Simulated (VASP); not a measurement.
# HfTeSe (P3m1) in VASP: single point with PBEsol

Aim: the single point of HfTeSe with PBEsol.

Everything below comes from runs of VASP 6.6.1. Logs are shortened: lines on timing, memory, paths and dates and some standing lists are left out, and cuts for length are marked.

### 1 The cell of the first run

The structure is trigonal, space group P3m1 (No. 156). Conventional cell: a = 3.884 Å, b = 3.884 Å, c = 6.770 Å, α = 90.00°, β = 90.00°, γ = 120.00°. Within 3.5 Å of Hf (site symmetry 3m) lie 3 Se at 2.67 Å and 3 Te at 2.89 Å. Te (site symmetry 3m) has 3 Hf at 2.89 Å within 3.8 Å. Se (site symmetry 3m) has 3 Hf at 2.67 Å within 3.5 Å.

### 2 Single point, PBEsol

The input, INCAR:

```
SYSTEM = HfTeSe
  PREC = Accurate
  ENCUT = 500
  EDIFF = 1E-6
  ISMEAR = -1
  SIGMA = 0.05
  LREAL = .FALSE.
  LASPH = .TRUE.
  NELM = 120
  ALGO = Normal
  ISIF = 2
  LWAVE = .FALSE.
  LCHARG = .FALSE.
  GGA = PS
  NBANDS = 18
  GGA_COMPAT = .FALSE.
```

The input, KPOINTS:

```
Automatic mesh
0
G
  3 3 2
  0 0 0
```

The input, POSCAR:

```
HfTeSe
1.0
    3.8840129100      0.0000000000      0.0000000000
   -1.9420064600      3.3636538500      0.0000000000
    0.0000000000      0.0000000000      6.7695796500
Hf Te Se
1 1 1
Direct
    0.0000000000      0.0000000000      0.9817656800
    0.6666666667      0.3333333333      0.2507150000
    0.3333333333      0.6666666667      0.7675193100
```

Potentials or basis: VASP PAW PBE potentials, release 64 (Hf_pv, Te, Se).

Command:

```bash
$ cat potpaw_PBE.64/Hf_pv/POTCAR potpaw_PBE.64/Te/POTCAR potpaw_PBE.64/Se/POTCAR > POTCAR
$ mpirun -np 1 vasp_std > vasp.out
```

OUTCAR:

```text
SYSTEM = HfTeSe
   PREC = Accurate
   ENCUT = 500
   EDIFF = 1E-6
   ISMEAR = -1
   LREAL = .FALSE.
   LASPH = .TRUE.
   NELM = 120
   ISIF = 2
   GGA = PS

 ion  position               nearest neighbor table
   1  0.000  0.000  0.982-   3 2.67   3 2.67   3 2.67   2 2.89   2 2.89   2 2.89
   2  0.667  0.333  0.251-   1 2.89   1 2.89   1 2.89
   3  0.333  0.667  0.768-   1 2.67   1 2.67   1 2.67

  LATTYP: Found a hexagonal cell.
 ALAT       =     3.8840129100
 C/A-ratio  =     1.7429343843

  Lattice vectors:

 A1 = (   3.8840129100,   0.0000000000,   0.0000000000)
 A2 = (  -1.9420064600,   3.3636538500,   0.0000000000)
 A3 = (   0.0000000000,   0.0000000000,   6.7695796500)

Analysis of symmetry for initial positions (statically):
=====================================================================
 Subroutine PRICEL returns:
 Original cell was already a primitive cell.

 Routine SETGRP: Setting up the symmetry group for a
 hexagonal supercell.

 Subroutine GETGRP returns: Found  6 space group operations
 (whereof  6 operations were pure point group operations)
 out of a pool of 24 trial point group operations.

The static configuration has the point symmetry C_3v.

Analysis of symmetry for dynamics (positions and initial velocities):
=====================================================================
 Subroutine PRICEL returns:
 Original cell was already a primitive cell.

 Routine SETGRP: Setting up the symmetry group for a
 hexagonal supercell.

 Subroutine GETGRP returns: Found  6 space group operations
 (whereof  6 operations were pure point group operations)
 out of a pool of 24 trial point group operations.

The dynamic configuration has the point symmetry C_3v.

 Subroutine INISYM returns: Found  6 space group operations
 (whereof  6 operations are pure point group operations),
 and found     1 'primitive' translations

----------------------------------------------------------------------------------------

                                     Primitive cell

  volume of cell :      88.4410

  direct lattice vectors                    reciprocal lattice vectors
     3.884012910  0.000000000  0.000000000     0.257465674  0.148647876  0.000000000
    -1.942006460  3.363653850  0.000000000     0.000000000  0.297295752  0.000000000
     0.000000000  0.000000000  6.769579650     0.000000000  0.000000000  0.147719659

  length of vectors
     3.884012910  3.884012914  6.769579650     0.297295752  0.297295752  0.147719659

  position of ions in fractional coordinates (direct lattice)
     0.000000000  0.000000000  0.981765680
     0.666666667  0.333333333  0.250715000
     0.333333333  0.666666667  0.767519310

  ion indices of the primitive-cell ions
   primitive index   ion index
                 1           1
                 2           2
                 3           3

----------------------------------------------------------------------------------------

 KPOINTS: Automatic mesh

Automatic generation of k-mesh.
 Grid dimensions read from file:
 generate k-points for:    3    3    2

 Generating k-lattice:

  Cartesian coordinates                     Fractional coordinates (reciprocal lattice)
     0.085821891  0.049549292  0.000000000     0.333333333  0.000000000  0.000000000
     0.000000000  0.099098584  0.000000000     0.000000000  0.333333333  0.000000000
     0.000000000  0.000000000  0.073859830     0.000000000  0.000000000  0.500000000

  Length of vectors
     0.099098584  0.099098584  0.073859830

  Shift w.r.t. Gamma in fractional coordinates (k-lattice)
     0.000000000  0.000000000  0.000000000

 Subroutine IBZKPT returns following result:
 ===========================================

 Found      6 irreducible k-points:

 Following reciprocal coordinates:
            Coordinates               Weight
  0.000000  0.000000  0.000000      1.000000
  0.333333  0.000000  0.000000      6.000000
  0.333333  0.333333  0.000000      2.000000
  0.000000  0.000000  0.500000      1.000000
  0.333333  0.000000  0.500000      6.000000
  0.333333  0.333333  0.500000      2.000000
   k-points           NKPTS =      6   k-points in BZ     NKDIM =      6   number of bands    NBANDS=     18
   number of dos      NEDOS =    301   number of ions     NIONS =      3
   total plane-waves  NPLWV =  39200
   dimension x,y,z NGX =    28 NGY =   28 NGZ =   50
   dimension x,y,z NGXF=    56 NGYF=   56 NGZF=  100
   ions per type =               1   1   1
   NGX,Y,Z   is equivalent  to a cutoff of  11.98, 11.98, 12.28 a.u.
   NGXF,Y,Z  is equivalent  to a cutoff of  23.97, 23.97, 24.56 a.u.
 SYSTEM =  HfTeSe
   PREC   = accura    normal or accurate (medium, high low for compatibility)
   ISTART =      0    job   : 0-new  1-cont  2-samecut
   ICHARG =      2    charge: 1-file 2-atom 10-const
   ISPIN  =      1    spin polarized calculation?
   LNONCOLLINEAR =      F non collinear calculations
   LSORBIT =      F    spin-orbit coupling
   LASPH  =      T    aspherical Exc in radial PAW
   ENCUT  =  500.0 eV  36.75 Ry    6.06 a.u.   7.08  7.08 12.34*2*pi/ulx,y,z
   NELM   =    120;   NELMIN=  2; NELMDL= -5     # of ELM steps
   EDIFF  = 0.1E-05   stopping-criterion for ELM
   LREAL  =      F    real-space projection
   EDIFFG = 0.1E-04   stopping-criterion for IOM
   NSW    =      0    number of steps for IOM
   IBRION =     -1    ionic relax: 0-MD 1-quasi-New 2-CG
   NFREE  =      0    steps in history (QN), initial steepest desc. (CG)
   ISIF   =      2    stress and relaxation
   ISYM   =      2    0-nonsym 1-usesym 2-fastsym
   POTIM  = 0.5000    time-step for ionic-motion
   TEBEG  =    0.0;   TEEND  =   0.0 temperature during run
   PSTRESS=    0.0 pullay stress
   NELECT =      22.0000    total number of electrons
   NUPDOWN=      -1.0000    fix difference up-down
   EMIN   =  10.00;   EMAX   =-10.00  energy-range for DOS
   EFERMI =   0.00;   METHOD = LEGACY
   ISMEAR =    -1;   SIGMA  =   0.05  broadening in eV -4-tet -1-fermi 0-gaus
   EFERMI_NEDOS =   21; number of points for ismear=-14 and -15
   IALGO  =     38    algorithm
   IMIX   =      4    mixing-type and parameters
     AMIX     =   0.40;   BMIX     =  1.00
     AMIX_MAG =   1.60;   BMIX_MAG =  1.00
  volume/ion in A,a.u.               =      29.48       198.94
  Fermi-wavevector in a.u.,A,eV,Ry     =   1.029590  1.945644 14.422944  1.060056
  Thomas-Fermi vector in A             =   2.163646
   LORBIT       =      0    0 simple, 1 ext, 2 COOP (PROOUT), +10 PAW based schemes
   GGA     = PS    functional components
   LHFCALC =     F    Hartree Fock is set to
   AEXX    =    0.0000 exact exchange contribution
   IVDW    =     0    specifies the selected vdW correction
   LEPSILON=     F    determine dielectric tensor
   LRPA    =     F    only Hartree local field effects (RPA)
 non-spin polarized calculation
  energy-cutoff  :      500.00
  volume of cell :       88.44
 maximum number of plane-waves:      2277
   NGX = 15   NGY = 15   NGZ = 25

 number of electron      22.0000000 magnetization

 Free energy of the ion-electron system (eV)
  ---------------------------------------------------
  ext. energy  EPLUGINS =         0.00000000
  ---------------------------------------------------
  free energy    TOTEN  =       -20.66582154 eV

  energy without entropy =      -20.63015359  energy(sigma->0) =      -20.64798756

 E-fermi :   4.0707     XC(G=0):  -9.3329

 val. band max:        3.9985722156   @ k =   0.0000   0.0000   0.5000
 cond. band min:       4.0979772716   @ k =   0.0000   0.0000   0.0000
 fundamental gap:      0.0994050560
 Fermi energy:         4.0707132005

 k-point     1 :       0.0000    0.0000    0.0000
  band No.  band energies     occupation
      1     -27.7299      2.00000
      2     -27.6480      2.00000
      3     -27.6480      2.00000
      4      -9.5744      2.00000
      5      -7.3588      2.00000
      6      -1.2238      2.00000
[... 10 lines left out ...]
     17       8.1842      0.00000
     18       8.8690      0.00000

 k-point     2 :       0.3333    0.0000    0.0000
  band No.  band energies     occupation
      1     -27.7193      2.00000
      2     -27.7128      2.00000
      3     -27.6636      2.00000
      4      -9.0284      2.00000
      5      -6.8632      2.00000
      6      -0.6625      2.00000
[... 10 lines left out ...]
     17       9.0559      0.00000
     18       9.8263      0.00000

 k-point     3 :       0.3333    0.3333    0.0000
  band No.  band energies     occupation
      1     -27.7140      2.00000
      2     -27.7084      2.00000
      3     -27.7080      2.00000
      4      -8.7779      2.00000
      5      -6.4252      2.00000
      6      -0.6747      2.00000
[... 10 lines left out ...]
     17       8.5131      0.00000
     18      11.8960      0.00000

 k-point     4 :       0.0000    0.0000    0.5000
  band No.  band energies     occupation
      1     -27.7300      2.00000
      2     -27.6480      2.00000
      3     -27.6480      2.00000
      4      -9.5133      2.00000
      5      -7.5170      2.00000
      6      -0.3415      2.00000
[... 10 lines left out ...]
     17       8.4763      0.00000
     18      10.0857      0.00000

 k-point     5 :       0.3333    0.0000    0.5000
  band No.  band energies     occupation
      1     -27.7193      2.00000
      2     -27.7128      2.00000
      3     -27.6636      2.00000
      4      -9.0150      2.00000
      5      -6.8893      2.00000
      6      -0.7704      2.00000
[... 10 lines left out ...]
     17       8.5592      0.00000
     18       9.2354      0.00000

 k-point     6 :       0.3333    0.3333    0.5000
  band No.  band energies     occupation
      1     -27.7140      2.00000
      2     -27.7084      2.00000
      3     -27.7080      2.00000
      4      -8.7778      2.00000
      5      -6.4255      2.00000
      6      -0.4897      2.00000
[... 10 lines left out ...]
     17       9.6673      0.00000
     18      10.3399      0.00000

------------------------ aborting loop because EDIFF is reached ----------------------------------------

  FORCE on cell =-STRESS in cart. coord.  units (eV):
  Direction    XX          YY          ZZ          XY          YZ          ZX
  --------------------------------------------------------------------------------------
  -------------------------------------------------------------------------------------
  Total       -0.7886365     -0.7886365     -0.5600608      0.0000000      0.0000000     -0.0000000
  in kB      -14.2867619    -14.2867619    -10.1459352      0.0000000      0.0000000     -0.0000000
  external PRESSURE =     -12.9064863 kB  Pullay stress =       0.0000000 kB

 VOLUME and BASIS-vectors are now :
 -----------------------------------------------------------------------------
  energy-cutoff  :      500.00
  volume of cell :       88.44
      direct lattice vectors                 reciprocal lattice vectors
     3.884012910  0.000000000  0.000000000     0.257465674  0.148647876  0.000000000
    -1.942006460  3.363653850  0.000000000     0.000000000  0.297295752  0.000000000
     0.000000000  0.000000000  6.769579650     0.000000000  0.000000000  0.147719659

 POSITION                                       TOTAL-FORCE (eV/Angst)
 -----------------------------------------------------------------------------------
      0.00000      0.00000      6.64614         0.000000      0.000000     -0.231111
      1.94201      1.12122      1.69724         0.000000     -0.000000      0.051547
     -0.00000      2.24244      5.19578        -0.000000     -0.000000      0.179564
 -----------------------------------------------------------------------------------
    total drift:                               -0.000000     -0.000000      0.000216

  FREE ENERGIE OF THE ION-ELECTRON SYSTEM (eV)
  ---------------------------------------------------
  free  energy   TOTEN  =       -20.6658215403 eV

  energy  without entropy=      -20.6301535890  energy(sigma->0) =      -20.64798756
```

Run time: 7.7 s. Hardware: 1 thread of AMD EPYC 9R45 (Zen 5), shared host; peak memory 0.16 GiB.

Results:

- Free energy: -20.6658 eV
- Pressure: -1.3 GPa
- Largest force: 0.231 eV/Å

Forces in eV/Å, atoms in the order of the input:
```
Hf   0.000  0.000 -0.231
Te   0.000  0.000  0.052
Se   0.000  0.000  0.180
```

Stress tensor (GPa, compression positive):
```
-1.43  0.00  0.00
 0.00 -1.43  0.00
 0.00  0.00 -1.01
```

Caveat: the k points lie up to 0.62 Å⁻¹ apart; the PAW data sets were made with another functional, which shifts forces and pressure a little; spin-orbit coupling is left out, which moves the levels of the heavy elements; this functional lacks dispersion, which binds the layers, so the pressure and a relaxed spacing across them are unreliable.
